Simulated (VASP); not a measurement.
# BaCo2As2: how cutoff and mesh change the relaxed cell

Aim: test the relaxed volume of BaCo2As2 against cutoff and mesh. The starting structure is a computed structure from the Materials Project. The first relaxation on each setting starts from this cell expanded by 3 % in volume.

Main program and level: VASP 6.6.1; Kohn-Sham DFT with plane waves and PAW; PBEsol.

## Step 1: The starting structure

Symmetry: I4/mmm, No. 139, tetragonal system. The conventional cell has a = 4.002 Å, b = 4.002 Å, c = 12.391 Å, α = 90.00°, β = 90.00°, γ = 90.00°. Ba has 8 As at 3.43 Å and 8 Co at 3.69 Å nearest. Nearest to As lie 4 Co at 2.31 Å and 4 Ba at 3.43 Å. Nearest to Co lie 4 As at 2.31 Å and 4 Co at 2.83 Å and 4 Ba at 3.69 Å. Farther neighbours are not listed.

Coordinates:

```cif
data_structure
_symmetry_space_group_name_H-M 'P 1'
_symmetry_Int_Tables_number 1
_cell_length_a 4.0019
_cell_length_b 4.0019
_cell_length_c 6.8113
_cell_angle_alpha 107.084
_cell_angle_beta 72.916
_cell_angle_gamma 90.000
_cell_volume 99.23
loop_
_atom_site_label
_atom_site_type_symbol
_atom_site_fract_x
_atom_site_fract_y
_atom_site_fract_z
_atom_site_occupancy
Ba1 Ba 0.00000 0.00000 0.00000 1
As2 As 0.34292 0.65708 0.31416 1
As3 As 0.65708 0.34292 0.68584 1
Co4 Co 0.25000 0.25000 0.50000 1
Co5 Co 0.75000 0.75000 0.50000 1
```

## Step 2: Reference relaxation

This run starts from the cell of an earlier relaxation, which isn't shown; the restart sets up the plane waves anew.

Contents of INCAR:

```
SYSTEM = BaCo2As2
PREC = Accurate
ENCUT = 450
EDIFF = 1E-06
NELM = 100
ISMEAR = 1
SIGMA = 0.15
LREAL = .FALSE.
ALGO = Normal
GGA = PS
NBANDS = 30
ISPIN = 2
MAGMOM = 0 0 0 2 2
LASPH = .TRUE.
LMAXMIX = 4
LORBIT = 11
LWAVE = .FALSE.
LCHARG = .FALSE.
KPAR = 8
IBRION = 2
NSW = 50
ISIF = 3
EDIFFG = -0.006
```

Contents of POSCAR:

```
BaCo2As2
1.0
    0.0000000000     -3.8994895191      0.0000000000
   -3.8994895191      0.0000000000      0.0000000000
    1.9497447595     -1.9497447595     -6.2579961803
Ba As Co
1 2 2
Direct
    0.0000000000      0.0000000000      0.0000000000
    0.3472989482      0.6527010518      0.3054021036
    0.6527010518      0.3472989482      0.6945978964
    0.2500000000      0.2500000000      0.5000000000
    0.7500000000      0.7500000000      0.5000000000
```

Contents of KPOINTS:

```
Automatic mesh
0
Gamma
8 8 8
0 0 0
```

Potentials, in the order of the species: Ba_sv, As and Co (PBE family, release 64).

Run with:

```console
mpirun -np 8 vasp_std
```

Log:

```text
[banner, memory and clock lines left out]
running    8 mpi-ranks, on    1 nodes
 distrk:  each k-point on    1 cores,    8 groups
 distr:  one band on    1 cores,    1 groups

 POSCAR found type information on POSCAR BaAsCo
 POSCAR found :  3 types and       5 ions
|                                                                             |
|           W    W    AA    RRRRR   N    N  II  N    N   GGGG   !!!           |
|           W    W   A  A   R    R  NN   N  II  NN   N  G    G  !!!           |
|           W    W  A    A  R    R  N N  N  II  N N  N  G       !!!           |
|           W WW W  AAAAAA  RRRRR   N  N N  II  N  N N  G  GGG   !            |
|           WW  WW  A    A  R   R   N   NN  II  N   NN  G    G                |
|           W    W  A    A  R    R  N    N  II  N    N   GGGG   !!!           |
|                                                                             |
|     For optimal performance we recommend to set                             |
|       NCORE = 2 up to number-of-cores-per-socket                            |
|     NCORE specifies how many cores store one orbital (NPAR=cpu/NCORE).      |
|     This setting can greatly improve the performance of VASP for DFT.       |
|     The default, NCORE=1 might be grossly inefficient on modern             |
|     multi-core architectures or massively parallel machines. Do your        |
|     Unfortunately you need to use the default for GW and RPA                |
|     calculations (for HF NCORE is supported but not extensively tested      |
|     yet).                                                                   |
|                                                                             |

|                                                                             |
|               ----> ADVICE to this user running VASP <----                  |
|                                                                             |
|     You enforced a specific xc type in the INCAR file but a different       |
|     [... a line on the potential file left out ...]
|     I HOPE YOU KNOW WHAT YOU ARE DOING!                                     |
|                                                                             |

 LDA part: xc-table for (Slater+PW92), standard interpolation
 POSCAR, INCAR and KPOINTS ok, starting setup
 FFT: planning ... GRIDC
 FFT: planning ... GRID_SOFT
 FFT: planning ... GRID
 WAVECAR not read
 entering main loop
       N       E                     dE             d eps       ncg     rms          rms(c)
DAV:   1     0.259354020636E+03    0.25935E+03   -0.14775E+04  7080   0.114E+03
DAV:   2    -0.119853207839E+02   -0.27134E+03   -0.25648E+03  7366   0.277E+02
DAV:   3    -0.336654637410E+02   -0.21680E+02   -0.20999E+02  8724   0.913E+01
DAV:   4    -0.343890891621E+02   -0.72363E+00   -0.71855E+00  9958   0.155E+01
DAV:   5    -0.344073704078E+02   -0.18281E-01   -0.18272E-01  9082   0.227E+00    0.212E+01
DAV:   6    -0.507358564297E+02   -0.16328E+02   -0.97497E+01  8818   0.127E+02    0.409E+01
DAV:   7    -0.313288638448E+02    0.19407E+02   -0.35902E+01  8864   0.898E+01    0.678E+00
DAV:   8    -0.310793606745E+02    0.24950E+00   -0.52513E+00 10958   0.185E+01    0.341E+00
DAV:   9    -0.310609362502E+02    0.18424E-01   -0.51750E-01  9924   0.583E+00    0.124E+00
DAV:  10    -0.310644831983E+02   -0.35469E-02   -0.52277E-02  8858   0.129E+00    0.561E-01
DAV:  11    -0.310644750797E+02    0.81186E-05   -0.43282E-03  9720   0.519E-01    0.388E-01
DAV:  12    -0.310645040735E+02   -0.28994E-04   -0.12767E-03  9208   0.255E-01    0.181E-01
DAV:  13    -0.310645973355E+02   -0.93262E-04   -0.36217E-04 10290   0.174E-01    0.614E-02
DAV:  14    -0.310646113290E+02   -0.13994E-04   -0.49241E-05  8678   0.453E-02    0.316E-02
DAV:  15    -0.310646123782E+02   -0.10492E-05   -0.53663E-06  9154   0.152E-02    0.173E-02
DAV:  16    -0.310646120767E+02    0.30152E-06   -0.11704E-06  6152   0.109E-02
   1 F= -.31064612E+02 E0= -.31065789E+02  d E =-.310646E+02  mag=     0.9433
 curvature:   0.00 expect dE= 0.000E+00 dE for cont linesearch  0.000E+00
 trial: gam= 0.00000 g(F)=  0.443E-06 g(S)=  0.490E-05 ort = 0.000E+00 (trialstep = 0.100E+01)
 search vector abs. value=  0.534E-05
 reached required accuracy - stopping structural energy minimisation
```

The job ended after 23 s (8 MPI ranks of AMD EPYC 9R45, shared host; peak memory 3 GiB).

Lines that name or quote the potential files are left out of all logs, and their timing lines are given in words.

Parts of OUTCAR (step 2):

```text
ion  position               nearest neighbor table
   1  0.000  0.000  0.000-   2 3.35   3 3.35   3 3.35   2 3.35   3 3.35   2 3.35   2 3.35   3 3.35
                             5 3.69   4 3.69   5 3.69   4 3.69   4 3.69   5 3.69   5 3.69   4 3.69
   2  0.347  0.653  0.305-   4 2.30   5 2.30   4 2.30   5 2.30   1 3.35   1 3.35   1 3.35   1 3.35

  LATTYP: Found a body centered tetragonal cell.
 ALAT       =     3.8994895191
 C/A-ratio  =     3.2096489295

 Subroutine GETGRP returns: Found 16 space group operations
 (whereof 16 operations were pure point group operations)

The static configuration has the point symmetry D_4h.

 Found     59 irreducible k-points:

   k-points           NKPTS =     59   k-points in BZ     NKDIM =     59   number of bands    NBANDS=     30

   dimension x,y,z NGX =    28 NGY =   28 NGZ =   48
   dimension x,y,z NGXF=    56 NGYF=   56 NGZF=   96

   ENCUT  =  450.0 eV  33.07 Ry    5.75 a.u.   6.74  6.74 11.83*2*pi/ulx,y,z

   NELECT =      38.0000    total number of electrons

 k-points in reciprocal lattice and weights: Automatic mesh
   0.00000000  0.00000000  0.00000000       0.002
   0.12500000  0.00000000  0.00000000       0.016
   0.25000000  0.00000000  0.00000000       0.016
   0.37500000  0.00000000  0.00000000       0.016
   0.50000000  0.00000000  0.00000000       0.008
   0.12500000  0.12500000  0.00000000       0.008
   0.25000000  0.12500000  0.00000000       0.031
   0.37500000  0.12500000  0.00000000       0.031
   0.50000000  0.12500000  0.00000000       0.031
[...]
-0.12500000  0.12500000  0.37500000       0.008
   0.00000000  0.00000000  0.50000000       0.002

 average (electrostatic) potential at core
       1 -33.7094       2 -48.1996       3 -48.1996       4 -81.9977       5 -81.9977

 E-fermi :   6.1919

 spin component 1
 k-point     1 :       0.0000    0.0000    0.0000
  band No.  band energies     occupation
    ...
     15       4.7012      1.00000
     16       5.1696      1.00000
     17       5.4061      1.00000
     18       5.4061      1.00000
     19       5.5701      1.00000
     20       6.2753      0.10075
     21       8.5295     -0.00000
     22       8.5295     -0.00000
     23       8.7771     -0.00000
     24       9.4077      0.00000
    ...

 k-point     2 :       0.1250    0.0000    0.0000
  band No.  band energies     occupation
    ...
     15       4.7394      1.00000
     16       5.0917      1.00000
     17       5.1785      1.00000
     18       5.2326      1.00000
     19       5.8476      1.00275
     20       6.3272     -0.01177
     21       8.0441     -0.00000
     22       8.2427     -0.00000
     23       8.5056     -0.00000
     24       9.7647      0.00000
    ...

 k-point     3 :       0.2500    0.0000    0.0000
  band No.  band energies     occupation
    ...
     15       4.8263      1.00000
     16       4.8683      1.00000
     17       4.8809      1.00000
     18       5.0167      1.00000
     19       6.1003      0.92476
     20       6.3050      0.02262
     21       7.7251     -0.00000
     22       7.8476     -0.00000
     23       8.5158     -0.00000
     24       9.6030      0.00000
    ...

 k-point     4 :       0.3750    0.0000    0.0000
  band No.  band energies     occupation
    ...
     15       4.5101      1.00000
     16       4.5824      1.00000
     17       4.7489      1.00000
     18       4.9380      1.00000
     19       6.1021      0.91951
     20       6.7338     -0.00000
     21       7.3763     -0.00000
     22       7.4892     -0.00000
     23       8.5474     -0.00000
     24       9.5089      0.00000
    ...

 k-point     5 :       0.5000    0.0000    0.0000
  band No.  band energies     occupation
    ...
     14       4.1395      1.00000
     15       4.3784      1.00000
     16       4.4242      1.00000
     17       4.7475      1.00000
     18       4.7982      1.00000
     19       6.4649     -0.01367
     20       6.7939     -0.00000
     21       6.9306     -0.00000
     22       7.6650     -0.00000
     23       8.3194     -0.00000
    ...

 k-point     6 :       0.1250    0.1250    0.0000
  band No.  band energies     occupation
    ...
     15       4.7628      1.00000
     16       5.0292      1.00000
     17       5.0466      1.00000
     18       5.1659      1.00000
     19       5.8388      1.00217
     20       6.4250     -0.02519
     21       7.3872     -0.00000
     22       8.3805     -0.00000
     23       8.7431     -0.00000
     24       9.7794      0.00000
    ...

  Total        0.0122358      0.0122358      0.0144233      0.0000000     -0.0000000      0.0000000
  in kB        0.2060115      0.2060115      0.2428431      0.0000000     -0.0000000      0.0000000
  external PRESSURE =       0.2182887 kB  Pullay stress =       0.0000000 kB

  energy-cutoff  :      450.00
  volume of cell :       95.16
      direct lattice vectors                 reciprocal lattice vectors
     0.000000000 -3.899489519  0.000000000     0.000000000 -0.256443823  0.079897780
    -3.899489519  0.000000000  0.000000000    -0.256443823  0.000000000 -0.079897780
     1.949744759 -1.949744759 -6.257996180     0.000000000  0.000000000 -0.159795559

 POSITION                                       TOTAL-FORCE (eV/Angst)
 -----------------------------------------------------------------------------------
      0.00000      0.00000      0.00000         0.000000     -0.000000      0.000000
     -1.94974     -1.94974     -1.91121         0.000000     -0.000000      0.002142
     -0.00000     -3.89949     -4.34679        -0.000000      0.000000     -0.002142
     -0.00000     -1.94974     -3.12900        -0.000000      0.000000      0.000000
     -1.94974     -3.89949     -3.12900         0.000000     -0.000000      0.000000
 -----------------------------------------------------------------------------------
    total drift:                               -0.000000     -0.000000     -0.000000

  FREE ENERGIE OF THE ION-ELECTRON SYSTEM (eV)
  ---------------------------------------------------
  free  energy   TOTEN  =       -31.0646120767 eV

  energy  without entropy=      -31.0681422729  energy(sigma->0) =      -31.06578881

 reached required accuracy - stopping structural energy minimisation

 total charge
# of ion       s       p       d       tot
------------------------------------------
    1        2.007   5.575   0.396   7.978
    2        1.213   1.581   0.084   2.878
    3        1.213   1.581   0.084   2.878
    4        0.429   0.499   7.470   8.398
    5        0.429   0.499   7.470   8.398
--------------------------------------------------
tot          5.290   9.736  15.505  30.531

 magnetization (x)
# of ion       s       p       d       tot
------------------------------------------
    1        0.002   0.000   0.019   0.021
    2        0.001   0.001  -0.001   0.001
    3        0.001   0.001  -0.001   0.001
    4        0.007   0.001   0.431   0.439
    5        0.007   0.001   0.431   0.439
--------------------------------------------------
tot          0.018   0.003   0.879   0.900

[... 6 further parts left out ...]
```

CONTCAR:

```
BaCo2As2
   1.00000000000000
     0.0000000000000000   -3.8994895190999999    0.0000000000000000
    -3.8994895190999999    0.0000000000000000    0.0000000000000000
     1.9497447594999999   -1.9497447594999999   -6.2579961803000002
  Ba              As              Co
     1     2     2
Direct
     0.0000000000000000    0.0000000000000000    0.0000000000000000
     0.3472989481999988    0.6527010518000012    0.3054021036000023
     0.6527010518000012    0.3472989481999988    0.6945978963999977
     0.2500000000000000    0.2500000000000000    0.5000000000000000
     0.7500000000000000    0.7500000000000000    0.5000000000000000
```

The PAW data sets were made with PBE, which is usual practice but a small mismatch for other functionals. The run keeps the 16 symmetry operations of its start, so it cannot find a distortion of lower symmetry.

The reference relaxation ends at 19.032 Å³ an atom.

## Step 3: Relaxation with a cutoff of 270 eV

Against step 2 the input has ENCUT = 270. This run starts from the cell of an earlier relaxation, which isn't shown; the restart sets up the plane waves anew.

Changes to INCAR since step 2:

```diff
@@ -2,3 +2,3 @@
 PREC = Accurate
-ENCUT = 450
+ENCUT = 270
 EDIFF = 1E-06
```

Contents of POSCAR:

```
BaCo2As2
1.0
    0.0000000000     -3.9008981481      0.0000000000
   -3.9008981481      0.0000000000      0.0000000000
    1.9504490740     -1.9504490740     -6.2336118186
Ba As Co
1 2 2
Direct
    0.0000000000      0.0000000000      0.0000000000
    0.3474378374      0.6525621626      0.3051243252
    0.6525621626      0.3474378374      0.6948756748
    0.2500000000      0.2500000000      0.5000000000
    0.7500000000      0.7500000000      0.5000000000
```

KPOINTS is that of step 2.

Run with:

```console
mpirun -np 8 vasp_std
```

Log:

```text
[banner, memory and clock lines left out]
running    8 mpi-ranks, on    1 nodes
[...]
[... a notice as in an earlier step ...]

 [... a notice as in an earlier step ...]

 LDA part: xc-table for (Slater+PW92), standard interpolation
 POSCAR, INCAR and KPOINTS ok, starting setup
[...]
entering main loop
       N       E                     dE             d eps       ncg     rms          rms(c)
DAV:   1     0.184244814527E+03    0.18424E+03   -0.10713E+04  7080   0.750E+02
DAV:   2    -0.211352678411E+02   -0.20538E+03   -0.19424E+03  7606   0.217E+02
DAV:   3    -0.340639011655E+02   -0.12929E+02   -0.12631E+02  8716   0.626E+01
DAV:   4    -0.344062880499E+02   -0.34239E+00   -0.34091E+00  9922   0.102E+01
[...]
DAV:  13    -0.310700574855E+02   -0.80173E-04   -0.31901E-04 10028   0.148E-01    0.494E-02
DAV:  14    -0.310700701363E+02   -0.12651E-04   -0.44279E-05  8504   0.419E-02    0.269E-02
DAV:  15    -0.310700710706E+02   -0.93421E-06   -0.50277E-06  9140   0.143E-02
   1 F= -.31070071E+02 E0= -.31071329E+02  d E =-.310701E+02  mag=     0.9530
[... from here on, the cycles between the ionic steps are left out ...]
   2 F= -.31070501E+02 E0= -.31071663E+02  d E =-.430241E-03  mag=     0.9411
   3 F= -.31070609E+02 E0= -.31071795E+02  d E =-.538152E-03  mag=     0.9436
   4 F= -.31070614E+02 E0= -.31071808E+02  d E =-.542467E-03  mag=     0.9445
   5 F= -.31070749E+02 E0= -.31071864E+02  d E =-.135004E-03  mag=     0.9379
   6 F= -.31070799E+02 E0= -.31071858E+02  d E =-.184982E-03  mag=     0.9333
   7 F= -.31070805E+02 E0= -.31071744E+02  d E =-.190965E-03  mag=     0.9234
   8 F= -.31070817E+02 E0= -.31071817E+02  d E =-.203673E-03  mag=     0.9286
   9 F= -.31070817E+02 E0= -.31071810E+02  d E =-.203709E-03  mag=     0.9280
[...]
reached required accuracy - stopping structural energy minimisation
```

Elapsed: 54 s, on 8 MPI ranks; peak memory 2.1 GiB; 6.7 min of CPU time.

From OUTCAR (step 3):

```text
  Total        0.0003006      0.0003006      0.0279863      0.0000000     -0.0000000      0.0000000
  in kB        0.0051045      0.0051045      0.4753060      0.0000000     -0.0000000      0.0000000
  external PRESSURE =       0.1618383 kB  Pullay stress =       0.0000000 kB

 POSITION                                       TOTAL-FORCE (eV/Angst)
 -----------------------------------------------------------------------------------
     -1.94573     -1.94573     -6.22956        -0.000000     -0.000000      0.000000
     -1.94573     -1.94573     -1.89627         0.000000     -0.000000      0.001015
     -0.00000     -3.89146     -4.33329        -0.000000      0.000000     -0.001015
     -0.00000     -1.94573     -3.11478        -0.000000      0.000000     -0.000000
     -1.94573     -3.89146     -3.11478         0.000000     -0.000000      0.000000
 -----------------------------------------------------------------------------------
    total drift:                               -0.000000     -0.000000      0.000000

  FREE ENERGIE OF THE ION-ELECTRON SYSTEM (eV)
  ---------------------------------------------------
  free  energy   TOTEN  =       -31.0708172458 eV

  energy  without entropy=      -31.0737957747  energy(sigma->0) =      -31.07181009

 magnetization (x)
# of ion       s       p       d       tot
------------------------------------------
    1        0.002   0.000   0.019   0.021
    2        0.001   0.001  -0.001   0.001
    3        0.001   0.001  -0.001   0.001
    4        0.007   0.001   0.423   0.431
    5        0.007   0.001   0.423   0.431
--------------------------------------------------
tot          0.017   0.004   0.864   0.886

[... 2 parts as in an earlier step ...]

[... 2 further parts left out ...]
[key lines of the parts left out:]
E-fermi :   6.2660
```

Logs of long relaxations may skip ionic steps without a mark.

With a cutoff of 270 eV the cell ends at 18.867 Å³ an atom, -0.86 % from the reference.

(Continued in part 2 of 2.)

[Lines on the potential files, build, host, timing and source positions are cut from VASP's logs without a mark.]

[Logs are printed without paths, hosts, clocks, repeated set-up lines and the standing remarks that a program may print on its own settings, such as how far it seeks lower states.]

[Hosts, paths, dates, database ids (printed as entryN), source tags and the programs' standing remarks are cut or masked in the printed files.]
